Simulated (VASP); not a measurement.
# KAlH4: NMR shieldings, part 3 of 3

Wanted: the shieldings and field gradients at the nuclei of KAlH4. The cell has space group Pnma. The start is a cell from a database of measured crystal structures.

VASP 6.6.1, plane waves and PAW; the level of theory is named at each step.

So far. Step 2 (Ground state): The cell has a gap of 4.67 eV on this mesh. Forces of up to 0.46 eV/Å remain in these settings, with PBE data sets under LDA.

## Step 3: Shielding tensors (continued)

Level of this step: chemical shifts by linear response (GIPAW), LDA; plane waves and PAW (K_sv, Al, H) (VASP).

Parts of OUTCAR (step 3):

```text
 Found     18 irreducible k-points:

   k-points           NKPTS =     18   k-points in BZ     NKDIM =     18   number of bands    NBANDS=     56

   dimension x,y,z NGX =    54 NGY =   36 NGZ =   48
   dimension x,y,z NGXF=   108 NGYF=   72 NGZF=   96

   ENCUT  =  340.0 eV  24.99 Ry    5.00 a.u.  13.27  8.81 11.11*2*pi/ulx,y,z

   NELECT =      64.0000    total number of electrons

  Total       -4.7139397     -4.6617241     -4.6333271      0.0000000      0.0000000      0.0000000
  in kB      -19.7781982    -19.5591181    -19.4399732      0.0000000      0.0000000      0.0000000
  external PRESSURE =     -19.5924299 kB  Pullay stress =       0.0000000 kB

  energy-cutoff  :      340.00
  volume of cell :      381.86
      direct lattice vectors                 reciprocal lattice vectors
     8.823000000  0.000000000  0.000000000     0.113340134  0.000000000  0.000000000
     0.000000000  5.859000000  0.000000000     0.000000000  0.170677590  0.000000000
     0.000000000  0.000000000  7.387000000     0.000000000  0.000000000  0.135372952

 POSITION                                       TOTAL-FORCE (eV/Angst)
 -----------------------------------------------------------------------------------
      7.30544      4.39425      6.16815        -0.094775     -0.000000      0.002192
      1.51756      1.46475      1.21885         0.094775     -0.000000     -0.002192
      5.92906      1.46475      2.47465         0.094775     -0.000000      0.002192
      2.89394      4.39425      4.91235        -0.094775     -0.000000     -0.002192
      5.03793      1.46475      6.07950        -0.459167     -0.000000      0.026155
      3.78507      4.39425      1.30750         0.459167     -0.000000     -0.026155
      8.19657      4.39425      2.38600         0.459167     -0.000000      0.026155
      0.62643      1.46475      5.00100        -0.459167     -0.000000     -0.026155
      5.17910      4.39425      0.47277         0.197017     -0.000000     -0.230369
      3.64390      1.46475      6.91423        -0.197017     -0.000000      0.230369
      8.05540      1.46475      4.16627        -0.197017     -0.000000     -0.230369
      0.76760      4.39425      3.22073         0.197017     -0.000000      0.230369
      8.29362      5.70667      1.42569        -0.269644      0.140158     -0.122481
      0.52938      2.77717      5.96131         0.269644      0.140158      0.122481
      4.94088      0.15233      5.11919         0.269644     -0.140158     -0.122481
      3.88212      3.08183      2.26781        -0.269644     -0.140158      0.122481
      0.52938      0.15233      5.96131         0.269644     -0.140158      0.122481
      8.29362      3.08183      1.42569        -0.269644     -0.140158     -0.122481
      3.88212      5.70667      2.26781        -0.269644      0.140158      0.122481
      4.94088      2.77717      5.11919         0.269644      0.140158     -0.122481
      1.91459      1.46475      4.01853         0.179409     -0.000000     -0.026869
      6.90841      4.39425      3.36847        -0.179409     -0.000000      0.026869
      2.49691      4.39425      0.32503        -0.179409     -0.000000     -0.026869
      6.32609      1.46475      7.06197         0.179409     -0.000000      0.026869
 -----------------------------------------------------------------------------------
    total drift:                                0.000000      0.000000     -0.000000

 Electric field gradients after diagonalization (V/A^2)
 (convention: |V_zz| > |V_xx| > |V_yy|)
----------------------------------------------------------------------
 ion       V_xx      V_yy      V_zz     asymmetry (V_yy - V_xx)/ V_zz
----------------------------------------------------------------------
   1       4.265     2.954    -7.218       0.182
   2       4.265     2.954    -7.218       0.182
   3       4.265     2.954    -7.218       0.182
   4       4.265     2.954    -7.218       0.182
   5       4.226     3.702    -7.928       0.066
   6       4.226     3.702    -7.928       0.066
   7       4.226     3.702    -7.928       0.066
   8       4.226     3.702    -7.928       0.066
   9      -4.973    -4.904     9.877       0.007
  10      -4.973    -4.904     9.877       0.007
  11      -4.973    -4.904     9.877       0.007
  12      -4.973    -4.904     9.877       0.007
  13      -4.688    -4.213     8.901       0.053
  14      -4.688    -4.213     8.901       0.053
  15      -4.688    -4.213     8.901       0.053
  16      -4.688    -4.213     8.901       0.053
  17      -4.688    -4.213     8.901       0.053
  18      -4.688    -4.213     8.901       0.053
  19      -4.688    -4.213     8.901       0.053
  20      -4.688    -4.213     8.901       0.053
  21      -4.574    -4.394     8.968       0.020
  22      -4.574    -4.394     8.968       0.020
  23      -4.574    -4.394     8.968       0.020
  24      -4.574    -4.394     8.968       0.020
----------------------------------------------------------------------

  ORBITAL MAGNETIC SUSCEPTIBILITY, excluding core contribution
 -------------------------------------------------------------
  Approximate magnetic susceptibility, pGv (10^-6 cm^3/mole)
     1       -140.959167          0.000000          0.000000
     2          0.000000       -140.735723          0.000000
     3          0.000000         -0.000000       -140.596216
[...]
2       0.0000    429.7082     -0.0000           0.0000    435.4195     -0.0000
          3       9.0660      0.0000    431.1083           9.0660      0.0000    436.8146
          (     431.4131     23.3770      0.2188 ) (     437.1255     23.3783      0.2189 )

    7     1     433.4228      0.0000    -14.1961         439.1423      0.0000    -14.1961
          2       0.0000    429.7082      0.0000           0.0000    435.4195      0.0000
          3      -9.0660     -0.0000    431.1083          -9.0660     -0.0000    436.8146
          (     431.4131     23.3770      0.2188 ) (     437.1255     23.3783      0.2189 )

    8     1     433.4228      0.0000    -14.1961         439.1423      0.0000    -14.1961
          2       0.0000    429.7082      0.0000           0.0000    435.4195      0.0000
          3      -9.0660      0.0000    431.1083          -9.0660      0.0000    436.8146
          (     431.4131     23.3770      0.2188 ) (     437.1255     23.3783      0.2189 )

    9     1      21.9039     -0.0000     -0.5610          27.6234     -0.0000     -0.5610
          2       0.0000     21.5951      0.0000           0.0000     27.3064     -0.0000
          3      -0.6376      0.0000     22.0330          -0.6376      0.0000     27.7393
          (      21.8440      1.2055      0.6194 ) (      27.5564      1.2042      0.6227 )

   10     1      21.9039      0.0000     -0.5610          27.6234      0.0000     -0.5610
          2       0.0000     21.5951      0.0000           0.0000     27.3064      0.0000
          3      -0.6376      0.0000     22.0330          -0.6376      0.0000     27.7393
          (      21.8440      1.2055      0.6194 ) (      27.5564      1.2042      0.6227 )

   11     1      21.9039     -0.0000      0.5610          27.6234     -0.0000      0.5610
          2      -0.0000     21.5951     -0.0000          -0.0000     27.3064     -0.0000
          3       0.6376      0.0000     22.0330           0.6376      0.0000     27.7393
          (      21.8440      1.2055      0.6194 ) (      27.5564      1.2042      0.6227 )

   12     1      21.9039      0.0000      0.5610          27.6234      0.0000      0.5610
          2       0.0000     21.5951      0.0000           0.0000     27.3064      0.0000
          3       0.6376      0.0000     22.0330           0.6376      0.0000     27.7393
          (      21.8440      1.2055      0.6194 ) (      27.5564      1.2042      0.6227 )

   13     1      22.2022      0.7508     -0.3515          27.9217      0.7508     -0.3515
          2       0.6995     21.8353      0.2522           0.6995     27.5467      0.2522
          3      -0.1264      0.1395     21.3466          -0.1264      0.1395     27.0529
          (      21.7947      1.7664      0.3135 ) (      27.5071      1.7719      0.3171 )

   14     1      22.2022     -0.7508     -0.3515          27.9217     -0.7508     -0.3515
          2      -0.6995     21.8353     -0.2522          -0.6995     27.5467     -0.2522
          3      -0.1264     -0.1395     21.3466          -0.1264     -0.1395     27.0529
          (      21.7947      1.7664      0.3135 ) (      27.5071      1.7719      0.3171 )

   15     1      22.2022      0.7508      0.3515          27.9217      0.7508      0.3515
          2       0.6995     21.8353     -0.2522           0.6995     27.5467     -0.2522
          3       0.1264     -0.1395     21.3466           0.1264     -0.1395     27.0529
          (      21.7947      1.7664      0.3135 ) (      27.5071      1.7719      0.3171 )

   16     1      22.2022     -0.7508      0.3515          27.9217     -0.7508      0.3515
          2      -0.6995     21.8353      0.2522          -0.6995     27.5467      0.2522
          3       0.1264      0.1395     21.3466           0.1264      0.1395     27.0529
          (      21.7947      1.7664      0.3135 ) (      27.5071      1.7719      0.3171 )

   17     1      22.2022      0.7508     -0.3515          27.9217      0.7508     -0.3515
          2       0.6995     21.8353      0.2522           0.6995     27.5467      0.2522
          3      -0.1264      0.1395     21.3466          -0.1264      0.1395     27.0529
          (      21.7947      1.7664      0.3135 ) (      27.5071      1.7719      0.3171 )

   18     1      22.2022     -0.7508     -0.3515          27.9217     -0.7508     -0.3515
          2      -0.6995     21.8353     -0.2522          -0.6995     27.5467     -0.2522
          3      -0.1264     -0.1395     21.3466          -0.1264     -0.1395     27.0529
          (      21.7947      1.7664      0.3135 ) (      27.5071      1.7719      0.3171 )

   19     1      22.2022      0.7508      0.3515          27.9217      0.7508      0.3515
          2       0.6995     21.8353     -0.2522           0.6995     27.5467     -0.2522
          3       0.1264     -0.1395     21.3466           0.1264     -0.1395     27.0529
          (      21.7947      1.7664      0.3135 ) (      27.5071      1.7719      0.3171 )

   20     1      22.2022     -0.7508      0.3515          27.9217     -0.7508      0.3515
          2      -0.6995     21.8353      0.2522          -0.6995     27.5467      0.2522
          3       0.1264      0.1395     21.3466           0.1264      0.1395     27.0529
          (      21.7947      1.7664      0.3135 ) (      27.5071      1.7719      0.3171 )

   21     1      21.2167      0.0000      0.0030          26.9362      0.0000      0.0030
          2       0.0000     21.7753     -0.0000           0.0000     27.4867     -0.0000
          3       0.2823      0.0000     22.2821           0.2823      0.0000     27.9884
          (      21.7580      1.1030     -0.0470 ) (      27.4704      1.0902     -0.0448 )

   22     1      21.2167      0.0000      0.0030          26.9362      0.0000      0.0030
          2       0.0000     21.7753     -0.0000           0.0000     27.4867     -0.0000
          3       0.2823      0.0000     22.2821           0.2823      0.0000     27.9884
    [... 7 further lines ...]
   24     1      21.2167     -0.0000     -0.0030          26.9362     -0.0000     -0.0030
          2      -0.0000     21.7753     -0.0000          -0.0000     27.4867     -0.0000
          3      -0.2823      0.0000     22.2821          -0.2823      0.0000     27.9884
          (      21.7580      1.1030     -0.0470 ) (      27.4704      1.0902     -0.0448 )
 ------------------------------------------------------------------------------------------

[... 4 parts as in an earlier step ...]

[... 2 further parts left out ...]
```

The atoms bear forces, and field gradients depend strongly on their positions.

Numbers from this step:

```
free energy (TOTEN)            : -81.0823 eV
Fermi energy                   : -2.087 eV
pressure                       : -1.959 GPa
gap on the k-mesh              : 4.643 eV
least direct gap on the k-mesh : 4.909 eV
```

Valence and core; the G = 0 term is that of a spherical sample. NMR shielding, by row:

```csv
atom,isotropic shielding (ppm),span (ppm),skew,isotropic shielding without the G = 0 term (ppm)
K1,1185,26.93,0.2224,1179
K2,1185,26.93,0.2224,1179
K3,1185,26.93,0.2224,1179
K4,1185,26.93,0.2224,1179
Al5,437.1,23.38,0.2189,431.4
Al6,437.1,23.38,0.2189,431.4
Al7,437.1,23.38,0.2189,431.4
Al8,437.1,23.38,0.2189,431.4
H9,27.56,1.204,0.6227,21.84
H10,27.56,1.204,0.6227,21.84
H11,27.56,1.204,0.6227,21.84
H12,27.56,1.204,0.6227,21.84
H13,27.51,1.772,0.3171,21.79
H14,27.51,1.772,0.3171,21.79
H15,27.51,1.772,0.3171,21.79
H16,27.51,1.772,0.3171,21.79
H17,27.51,1.772,0.3171,21.79
H18,27.51,1.772,0.3171,21.79
H19,27.51,1.772,0.3171,21.79
H20,27.51,1.772,0.3171,21.79
H21,27.47,1.09,-0.0448,21.76
H22,27.47,1.09,-0.0448,21.76
H23,27.47,1.09,-0.0448,21.76
H24,27.47,1.09,-0.0448,21.76
```

Ordered as |Vzz| ≥ |Vxx| ≥ |Vyy|, the program's way. Electric field gradients, by row:

```csv
atom,Vxx (V/Å²),Vyy (V/Å²),Vzz (V/Å²),asymmetry
K1,4.265,2.954,-7.218,0.182
K2,4.265,2.954,-7.218,0.182
K3,4.265,2.954,-7.218,0.182
K4,4.265,2.954,-7.218,0.182
Al5,4.226,3.702,-7.928,0.066
Al6,4.226,3.702,-7.928,0.066
Al7,4.226,3.702,-7.928,0.066
Al8,4.226,3.702,-7.928,0.066
H9,-4.973,-4.904,9.877,0.007
H10,-4.973,-4.904,9.877,0.007
H11,-4.973,-4.904,9.877,0.007
H12,-4.973,-4.904,9.877,0.007
H13,-4.688,-4.213,8.901,0.053
H14,-4.688,-4.213,8.901,0.053
H15,-4.688,-4.213,8.901,0.053
H16,-4.688,-4.213,8.901,0.053
H17,-4.688,-4.213,8.901,0.053
H18,-4.688,-4.213,8.901,0.053
H19,-4.688,-4.213,8.901,0.053
H20,-4.688,-4.213,8.901,0.053
H21,-4.574,-4.394,8.968,0.02
H22,-4.574,-4.394,8.968,0.02
H23,-4.574,-4.394,8.968,0.02
H24,-4.574,-4.394,8.968,0.02
```

## Step 4: Outcome

- K, isotropic shielding: 1184.8 ppm
- Al, isotropic shielding: 437.1 ppm
- H, isotropic shielding: 27.5, 27.6 ppm

At LDA the isotropic shieldings are K 1184.8 ppm; Al 437.1 ppm; H 27.5, 27.6 ppm. The widest tensor is that of K1, with a span (largest less smallest principal value) of 26.9 ppm. The largest field gradient is Vzz = 9.88 V/Å² at H9. Shifts were not obtained, since a shift is the shielding of a reference compound, computed alike, less these values; differences between sites of one element need no reference, and the more shielded site has the lower shift. The G = 0 term is the part set by the sample's shape, taken here for a sphere. No finer mesh was run, so convergence in it isn't shown. The cell has space group Pnma. The atoms weren't relaxed and carry forces of up to 0.46 eV/Å at LDA in the first shielding run, so the numbers belong to the given coordinates, and a relaxation would change them.

Wall times of the underlying runs (VASP, LDA, KAlH4, 24 atoms), all on 8 MPI ranks of Intel Xeon 6975P-C (Granite Rapids), shared host:

| run | k-mesh | cutoff | wall time |
| --- | --- | --- | --- |
| SCF | 2×3×3 | 400 eV | 18 s |
| NMR shieldings and field gradients | 2×4×4 | 340 eV | 12 min |

[Lines on the potential files, build, host, timing and source positions are cut from VASP's logs without a mark.]

[Logs are printed without paths, hosts, clocks, repeated set-up lines and the standing remarks that a program may print on its own settings, such as how far it seeks lower states.]

[Hosts, paths, dates, database ids (printed as entryN), source tags and the programs' standing remarks are cut or masked in the printed files.]
